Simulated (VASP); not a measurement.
# In2Au (Fm-3m) in VASP: further runs

The runs below take In2Au through single point, with r2SCAN.

Program: VASP 6.6.1. These are calculated values, not measurements. Logs are shortened: lines on timing, memory, paths and dates and some standing lists are left out, and cuts for length are marked.

**1. The cell of the first run**

Symmetry: Fm-3m, No. 225, cubic system. Conventional cell: a = 6.435 Å, b = 6.435 Å, c = 6.435 Å, α = 90.00°, β = 90.00°, γ = 90.00°. In (site symmetry -43m) has 4 Au at 2.79 Å and 6 In at 3.22 Å within 3.7 Å. Au (site symmetry m-3m) has 8 In at 2.79 Å within 3.7 Å.

**2. Single point, r2SCAN (22.21 Å³/atom)**

POSCAR reads:

```
In2Au
1.0
    0.0000000000      3.2177054341      3.2177054341
    3.2177054341      0.0000000000      3.2177054341
    3.2177054341      3.2177054341      0.0000000000
In Au
2 1
Direct
    0.2500000000      0.2500000000      0.2500000000
    0.7500000000      0.7500000000      0.7500000000
    0.0000000000      0.0000000000      0.0000000000
```

INCAR.step1 reads:

```
PREC = Accurate
ENCUT = 520
ISMEAR = 0
SIGMA = 0.1
LREAL = False
LASPH = True
NELM = 80
NBANDS = 26
GGA = PE
ALGO = Normal
EDIFF = 1E-4
LWAVE = True
LCHARG = False
```

INCAR.step2 reads:

```
PREC = Accurate
ENCUT = 520
EDIFF = 1E-6
ISMEAR = 0
SIGMA = 0.1
LREAL = False
LASPH = True
NELM = 80
ALGO = Normal
ISIF = 2
LWAVE = False
LCHARG = False
METAGGA = R2SCAN
LMIXTAU = True
NBANDS = 26
ISTART = 1
```

KPOINTS reads:

```
regular mesh
0
Gamma
  12 12 12
```

Potentials or basis: VASP PAW PBE potentials, release 64 (In_d, Au).

Command:

```
$ cat potpaw_PBE.64/In_d/POTCAR potpaw_PBE.64/Au/POTCAR > POTCAR
$ cp INCAR.step1 INCAR
$ mpirun -np 1 vasp_std > vasp.out
$ cp INCAR.step2 INCAR
$ mpirun -np 1 vasp_std > vasp.out
```

OUTCAR:

```text
PREC = Accurate
   ENCUT = 520
   EDIFF = 1E-6
   ISMEAR = 0
   LREAL = False
   LASPH = True
   NELM = 80
   ISIF = 2
   METAGGA = R2SCAN
   ISTART = 1

 ion  position               nearest neighbor table
   1  0.250  0.250  0.250-   3 2.79   3 2.79   3 2.79   3 2.79   2 3.22   2 3.22   2 3.22   2 3.22
                             2 3.22   2 3.22
   2  0.750  0.750  0.750-   3 2.79   3 2.79   3 2.79   3 2.79   1 3.22   1 3.22   1 3.22   1 3.22
                             1 3.22   1 3.22
   3  0.000  0.000  0.000-   2 2.79   2 2.79   2 2.79   1 2.79   2 2.79   1 2.79   1 2.79   1 2.79

  LATTYP: Found a face centered cubic cell.
 ALAT       =     6.4354108682

  Lattice vectors:

 A1 = (   0.0000000000,   3.2177054341,   3.2177054341)
 A2 = (   3.2177054341,   0.0000000000,   3.2177054341)
 A3 = (   3.2177054341,   3.2177054341,   0.0000000000)

Analysis of symmetry for initial positions (statically):
=====================================================================
 Subroutine PRICEL returns:
 Original cell was already a primitive cell.

 Routine SETGRP: Setting up the symmetry group for a
 face centered cubic supercell.

 Subroutine GETGRP returns: Found 48 space group operations
 (whereof 48 operations were pure point group operations)
 out of a pool of 48 trial point group operations.

The static configuration has the point symmetry O_h .

Analysis of symmetry for dynamics (positions and initial velocities):
=====================================================================
 Subroutine PRICEL returns:
 Original cell was already a primitive cell.

 Routine SETGRP: Setting up the symmetry group for a
 face centered cubic supercell.

 Subroutine GETGRP returns: Found 48 space group operations
 (whereof 48 operations were pure point group operations)
 out of a pool of 48 trial point group operations.

The dynamic configuration has the point symmetry O_h .

 Subroutine INISYM returns: Found 48 space group operations
 (whereof 48 operations are pure point group operations),
 and found     1 'primitive' translations

----------------------------------------------------------------------------------------

                                     Primitive cell

  volume of cell :      66.6299

  direct lattice vectors                    reciprocal lattice vectors
     0.000000000  3.217705434  3.217705434    -0.155390234  0.155390234  0.155390234
     3.217705434  0.000000000  3.217705434     0.155390234 -0.155390234  0.155390234
     3.217705434  3.217705434  0.000000000     0.155390234  0.155390234 -0.155390234

  length of vectors
     4.550522665  4.550522665  4.550522665     0.269143780  0.269143780  0.269143780

  position of ions in fractional coordinates (direct lattice)
     0.250000000  0.250000000  0.250000000
     0.750000000  0.750000000  0.750000000
     0.000000000  0.000000000  0.000000000

  ion indices of the primitive-cell ions
   primitive index   ion index
                 1           1
                 2           2
                 3           3

----------------------------------------------------------------------------------------

 KPOINTS: regular mesh

Automatic generation of k-mesh.
 Grid dimensions read from file:
 generate k-points for:   12   12   12

 Generating k-lattice:

  Cartesian coordinates                     Fractional coordinates (reciprocal lattice)
    -0.012949186  0.012949186  0.012949186     0.083333333  0.000000000  0.000000000
     0.012949186 -0.012949186  0.012949186     0.000000000  0.083333333  0.000000000
     0.012949186  0.012949186 -0.012949186     0.000000000  0.000000000  0.083333333

  Length of vectors
     0.022428648  0.022428648  0.022428648

  Shift w.r.t. Gamma in fractional coordinates (k-lattice)
     0.000000000  0.000000000  0.000000000

 Subroutine IBZKPT returns following result:
 ===========================================

 Found     72 irreducible k-points:

 Following reciprocal coordinates:
            Coordinates               Weight
  0.000000  0.000000  0.000000      1.000000
  0.083333  0.000000  0.000000      8.000000
  0.166667  0.000000  0.000000      8.000000
  0.250000  0.000000  0.000000      8.000000
  0.333333  0.000000  0.000000      8.000000
  0.416667  0.000000  0.000000      8.000000
[... 16 lines left out ...]
  0.500000  0.166667  0.000000     24.000000
 -0.416667  0.166667  0.000000     24.000000
 [... further k-points ...]
   k-points           NKPTS =     72   k-points in BZ     NKDIM =     72   number of bands    NBANDS=     26
   number of dos      NEDOS =    301   number of ions     NIONS =      3
   total plane-waves  NPLWV =  46656
   dimension x,y,z NGX =    36 NGY =   36 NGZ =   36
   dimension x,y,z NGXF=    72 NGYF=   72 NGZF=   72
   ions per type =               2   1
   NGX,Y,Z   is equivalent  to a cutoff of  13.15, 13.15, 13.15 a.u.
   NGXF,Y,Z  is equivalent  to a cutoff of  26.30, 26.30, 26.30 a.u.
 SYSTEM =  unknown system
   PREC   = accura    normal or accurate (medium, high low for compatibility)
   ISTART =      1    job   : 0-new  1-cont  2-samecut
   ICHARG =      0    charge: 1-file 2-atom 10-const
   ISPIN  =      1    spin polarized calculation?
   LNONCOLLINEAR =      F non collinear calculations
   LSORBIT =      F    spin-orbit coupling
   LASPH  =      T    aspherical Exc in radial PAW
   ENCUT  =  520.0 eV  38.22 Ry    6.18 a.u.   8.46  8.46  8.46*2*pi/ulx,y,z
   NELM   =     80;   NELMIN=  2; NELMDL=  0     # of ELM steps
   EDIFF  = 0.1E-05   stopping-criterion for ELM
   LREAL  =      F    real-space projection
   EDIFFG = 0.1E-04   stopping-criterion for IOM
   NSW    =      0    number of steps for IOM
   IBRION =     -1    ionic relax: 0-MD 1-quasi-New 2-CG
   NFREE  =      0    steps in history (QN), initial steepest desc. (CG)
   ISIF   =      2    stress and relaxation
   ISYM   =      2    0-nonsym 1-usesym 2-fastsym
   POTIM  = 0.5000    time-step for ionic-motion
   TEBEG  =    0.0;   TEEND  =   0.0 temperature during run
   PSTRESS=    0.0 pullay stress
   NELECT =      37.0000    total number of electrons
   NUPDOWN=      -1.0000    fix difference up-down
   EMIN   =  10.00;   EMAX   =-10.00  energy-range for DOS
   EFERMI =   0.00;   METHOD = LEGACY
   ISMEAR =     0;   SIGMA  =   0.10  broadening in eV -4-tet -1-fermi 0-gaus
   EFERMI_NEDOS =   21; number of points for ismear=-14 and -15
   IALGO  =     38    algorithm
   IMIX   =      4    mixing-type and parameters
     AMIX     =   0.40;   BMIX     =  1.00
     AMIX_MAG =   1.60;   BMIX_MAG =  1.00
  volume/ion in A,a.u.               =      22.21       149.88
  Fermi-wavevector in a.u.,A,eV,Ry     =   1.345610  2.542834 24.635601  1.810666
  Thomas-Fermi vector in A             =   2.473509
   LORBIT       =      0    0 simple, 1 ext, 2 COOP (PROOUT), +10 PAW based schemes
   METAGGA = R2SCAN    functional components
   LHFCALC =     F    Hartree Fock is set to
   AEXX    =    0.0000 exact exchange contribution
   IVDW    =     0    specifies the selected vdW correction
   LEPSILON=     F    determine dielectric tensor
   LRPA    =     F    only Hartree local field effects (RPA)
 non-spin polarized calculation
 Gauss-broadening in eV      SIGMA  =   0.10
  energy-cutoff  :      520.00
  volume of cell :       66.63
 maximum number of plane-waves:      1820
 NGX is ok and might be reduce to    36
   NGX = 17   NGY = 17   NGZ = 17

 number of electron      36.9999997 magnetization

 Free energy of the ion-electron system (eV)
  ---------------------------------------------------
  ext. energy  EPLUGINS =         0.00000000
  ---------------------------------------------------
  free energy    TOTEN  =       -96.60693043 eV

  energy without entropy =      -96.60197099  energy(sigma->0) =      -96.60445071

 E-fermi :   8.5605     XC(G=0): -11.7971

 val. band max:        8.5080059041   @ k =  -0.2500   0.2500   0.0833
 cond. band min:       8.5652759401   @ k =   0.3333   0.3333   0.0000
 fundamental gap:      0.0572700361
 Fermi energy:         8.5605083905

 k-point     1 :       0.0000    0.0000    0.0000
  band No.  band energies     occupation
      1      -7.1348      2.00000
      2      -7.1348      2.00000
      3      -6.9584      2.00000
      4      -6.9584      2.00000
      5      -6.9584      2.00000
      6      -6.6406      2.00000
[... 18 lines left out ...]
     25      14.4757      0.00000
     26      14.4757      0.00000

 k-point     2 :       0.0833    0.0000    0.0000
  band No.  band energies     occupation
      1      -7.1228      2.00000
      2      -7.1228      2.00000
      3      -6.9592      2.00000
      4      -6.9528      2.00000
      5      -6.9528      2.00000
      6      -6.6456      2.00000
[... 18 lines left out ...]
     25      14.4850      0.00000
     26      14.4850      0.00000

 k-point     3 :       0.1667    0.0000    0.0000
  band No.  band energies     occupation
      1      -7.0877      2.00000
      2      -7.0877      2.00000
      3      -6.9582      2.00000
      4      -6.9363      2.00000
      5      -6.9363      2.00000
      6      -6.6601      2.00000
[... 18 lines left out ...]
     25      14.7986      0.00000
     26      14.7986      0.00000

 k-point     4 :       0.2500    0.0000    0.0000
  band No.  band energies     occupation
      1      -7.0320      2.00000
      2      -7.0320      2.00000
      3      -6.9488      2.00000
      4      -6.9100      2.00000
      5      -6.9100      2.00000
      6      -6.6838      2.00000
[... 18 lines left out ...]
     25      15.5765      0.00000
     26      15.5765      0.00000
[... 496 lines left out ...]
      1      -7.0073      2.00000
      2      -6.9667      2.00000
      3      -6.8349      2.00000
      4      -6.8345      2.00000
      5      -6.8320      2.00000
      6      -6.7758      2.00000
[... 18 lines left out ...]
     25      18.3052      0.00000
     26      18.3957      0.00000

 k-point    23 :       0.5000    0.1667    0.0000
  band No.  band energies     occupation
      1      -6.9389      2.00000
      2      -6.9324      2.00000
      3      -6.8442      2.00000
      4      -6.8180      2.00000
      5      -6.8026      2.00000
      6      -6.7796      2.00000
[... 18 lines left out ...]
     25      18.4046      0.00000
     26      18.5782      0.00000

 k-point    24 :      -0.4167    0.1667    0.0000
  band No.  band energies     occupation
      1      -6.9211      2.00000
      2      -6.8954      2.00000
      3      -6.8617      2.00000
      4      -6.8437      2.00000
      5      -6.8212      2.00000
      6      -6.7606      2.00000
[... 18 lines left out ...]
     25      17.3197      0.00000
     26      17.5226      0.00000

 [... further k-points ...]
[... 5 lines left out ...]
  --------------------------------------------------------------------------------------
  -------------------------------------------------------------------------------------
  Total        2.1931108      2.1931108      2.1931108      0.0000000      0.0000000     -0.0000000
  in kB       52.7354067     52.7354067     52.7354067      0.0000000      0.0000000     -0.0000000
  external PRESSURE =      52.7354067 kB  Pullay stress =       0.0000000 kB

 VOLUME and BASIS-vectors are now :
 -----------------------------------------------------------------------------
  energy-cutoff  :      520.00
  volume of cell :       66.63
      direct lattice vectors                 reciprocal lattice vectors
     0.000000000  3.217705434  3.217705434    -0.155390234  0.155390234  0.155390234
     3.217705434  0.000000000  3.217705434     0.155390234 -0.155390234  0.155390234
     3.217705434  3.217705434  0.000000000     0.155390234  0.155390234 -0.155390234

 POSITION                                       TOTAL-FORCE (eV/Angst)
 -----------------------------------------------------------------------------------
      1.60885      1.60885      1.60885        -0.000000     -0.000000     -0.000000
      4.82656      4.82656      4.82656        -0.000000      0.000000      0.000000
      0.00000      0.00000      0.00000         0.000000      0.000000      0.000000
 -----------------------------------------------------------------------------------
    total drift:                                0.000000      0.000000      0.000000

  FREE ENERGIE OF THE ION-ELECTRON SYSTEM (eV)
  ---------------------------------------------------
  free  energy   TOTEN  =       -96.6069304250 eV

  energy  without entropy=      -96.6019709896  energy(sigma->0) =      -96.60445071
```

It took 4.1 min on 1 thread of Intel Xeon 6975P-C (Granite Rapids), shared host; peak memory 0.28 GiB.

What came out:

```yaml
Free_energy: -96.6069 eV
Pressure: 5.3 GPa
Band_gap_on_the_k_mesh: zero (an odd number of electrons rules out a gap without spin polarisation)
```

Caveat: the cell stands under pressure; the PAW data sets were made with another functional, which shifts forces and pressure a little; spin-orbit coupling is left out, which moves the levels of the heavy elements.

**3. Single point, r2SCAN (22.92 Å³/atom)**

This run uses another cell than the first one, of 22.92 Å³/atom.

POSCAR reads:

```
In2Au
1.0
    0.0000000000      3.2515785068      3.2515785068
    3.2515785068      0.0000000000      3.2515785068
    3.2515785068      3.2515785068      0.0000000000
In Au
2 1
Direct
    0.2500000000      0.2500000000      0.2500000000
    0.7500000000      0.7500000000      0.7500000000
    0.0000000000      0.0000000000      0.0000000000
```

INCAR.step1 reads:

```
PREC     = Accurate       # precision mode
ENCUT    = 520            # plane-wave cutoff, eV
ISMEAR   = 0              # smearing method
SIGMA    = 0.1            # smearing width, eV
LREAL    = False          # projectors in reciprocal space
LASPH    = True           # aspherical terms in the spheres
NELM     = 60             # most SCF steps
NBANDS   = 26             # bands
GGA      = PE             # functional
ALGO     = Normal         # electronic algorithm
EDIFF    = 1E-4           # SCF threshold, eV
LWAVE    = True           # write WAVECAR
LCHARG   = False          # write CHGCAR
```

INCAR.step2 reads:

```
PREC     = Accurate       # precision mode
ENCUT    = 520            # plane-wave cutoff, eV
EDIFF    = 1E-7           # SCF threshold, eV
ISMEAR   = 0              # smearing method
SIGMA    = 0.1            # smearing width, eV
LREAL    = False          # projectors in reciprocal space
LASPH    = True           # aspherical terms in the spheres
NELM     = 60             # most SCF steps
ALGO     = Normal         # electronic algorithm
ISIF     = 2              # what is computed and relaxed
LWAVE    = False          # write WAVECAR
LCHARG   = True           # write CHGCAR
METAGGA  = R2SCAN         # meta-GGA
LMIXTAU  = True         
LELF     = True           # ELF
LVHAR    = True         
NBANDS   = 26             # bands
ISTART   = 1
```

KPOINTS reads:

```
Automatic mesh
0
Gamma
  12 12 12
```

Potentials or basis: VASP PAW PBE potentials, release 64 (In_d, Au).

Command:

```
$ cat potpaw_PBE.64/In_d/POTCAR potpaw_PBE.64/Au/POTCAR > POTCAR
$ cp INCAR.step1 INCAR
$ mpirun -np 1 vasp_std > vasp.out
$ cp INCAR.step2 INCAR
$ mpirun -np 1 vasp_std > vasp.out
```

OUTCAR:

```text
PREC = Accurate
   ENCUT = 520
   EDIFF = 1E-7
   ISMEAR = 0
   LREAL = False
   LASPH = True
   NELM = 60
   ISIF = 2
   METAGGA = R2SCAN
   ISTART = 1

 ion  position               nearest neighbor table
   1  0.250  0.250  0.250-   3 2.82   3 2.82   3 2.82   3 2.82   2 3.25   2 3.25   2 3.25   2 3.25
                             2 3.25   2 3.25
   2  0.750  0.750  0.750-   3 2.82   3 2.82   3 2.82   3 2.82   1 3.25   1 3.25   1 3.25   1 3.25
                             1 3.25   1 3.25
   3  0.000  0.000  0.000-   1 2.82   2 2.82   2 2.82   2 2.82   2 2.82   1 2.82   1 2.82   1 2.82

[... 887 lines left out ...]
     26      16.9813      0.00000

 [... further k-points ...]
[... 5 lines left out ...]
  --------------------------------------------------------------------------------------
  -------------------------------------------------------------------------------------
  Total        1.0395628      1.0395628      1.0395628      0.0000000      0.0000000     -0.0000000
  in kB       24.2241517     24.2241517     24.2241517      0.0000000      0.0000000     -0.0000000
  external PRESSURE =      24.2241517 kB  Pullay stress =       0.0000000 kB

 VOLUME and BASIS-vectors are now :
 -----------------------------------------------------------------------------
  energy-cutoff  :      520.00
  volume of cell :       68.76
      direct lattice vectors                 reciprocal lattice vectors
     0.000000000  3.251578507  3.251578507    -0.153771468  0.153771468  0.153771468
     3.251578507  0.000000000  3.251578507     0.153771468 -0.153771468  0.153771468
     3.251578507  3.251578507  0.000000000     0.153771468  0.153771468 -0.153771468

 POSITION                                       TOTAL-FORCE (eV/Angst)
 -----------------------------------------------------------------------------------
      1.62579      1.62579      1.62579         0.000000      0.000000     -0.000000
      4.87737      4.87737      4.87737        -0.000000     -0.000000      0.000000
      0.00000      0.00000      0.00000         0.000000      0.000000     -0.000000
 -----------------------------------------------------------------------------------
    total drift:                                0.000000      0.000000      0.000000

  FREE ENERGIE OF THE ION-ELECTRON SYSTEM (eV)
  ---------------------------------------------------
  free  energy   TOTEN  =       -96.6587354096 eV

  energy  without entropy=      -96.6533558495  energy(sigma->0) =      -96.65604563
```

OSZICAR.step1:

```text
N       E                     dE             d eps       ncg     rms          rms(c)
DAV:   1     0.341084361362E+03    0.34108E+03   -0.17682E+04  3768   0.187E+03
DAV:   2     0.207967643530E+02   -0.32029E+03   -0.30778E+03  3762   0.441E+02
DAV:   3    -0.869824112369E+01   -0.29495E+02   -0.28998E+02  4378   0.147E+02
DAV:   4    -0.957251413913E+01   -0.87427E+00   -0.87207E+00  4480   0.256E+01
DAV:   5    -0.961479860809E+01   -0.42284E-01   -0.42281E-01  5600   0.505E+00    0.811E+00
DAV:   6    -0.902423151481E+01    0.59057E+00   -0.23704E+00  3998   0.119E+01    0.461E+00
DAV:   7    -0.898171432147E+01    0.42517E-01   -0.12623E-01  5076   0.427E+00    0.266E+00
DAV:   8    -0.896837107191E+01    0.13343E-01   -0.34532E-02  4910   0.220E+00    0.267E-01
DAV:   9    -0.896762223002E+01    0.74884E-03   -0.50512E-03  5076   0.102E+00    0.208E-01
DAV:  10    -0.896778855009E+01   -0.16632E-03   -0.60525E-04  3860   0.241E-01    0.391E-02
DAV:  11    -0.896781726098E+01   -0.28711E-04   -0.30375E-05  2856   0.415E-02
   1 F= -.89678173E+01 E0= -.89647158E+01  d E =-.620295E-02
```

It took 4.7 min on 1 thread of Intel Xeon 6975P-C (Granite Rapids), shared host; peak memory 0.3 GiB.

Results:

* Free energy: -96.6587 eV
* Pressure: 2.4 GPa
* Band gap on the k mesh: zero (an odd number of electrons rules out a gap without spin polarisation)

Caveat: the PAW data sets were made with another functional, which shifts forces and pressure a little; spin-orbit coupling is left out, which moves the levels of the heavy elements.
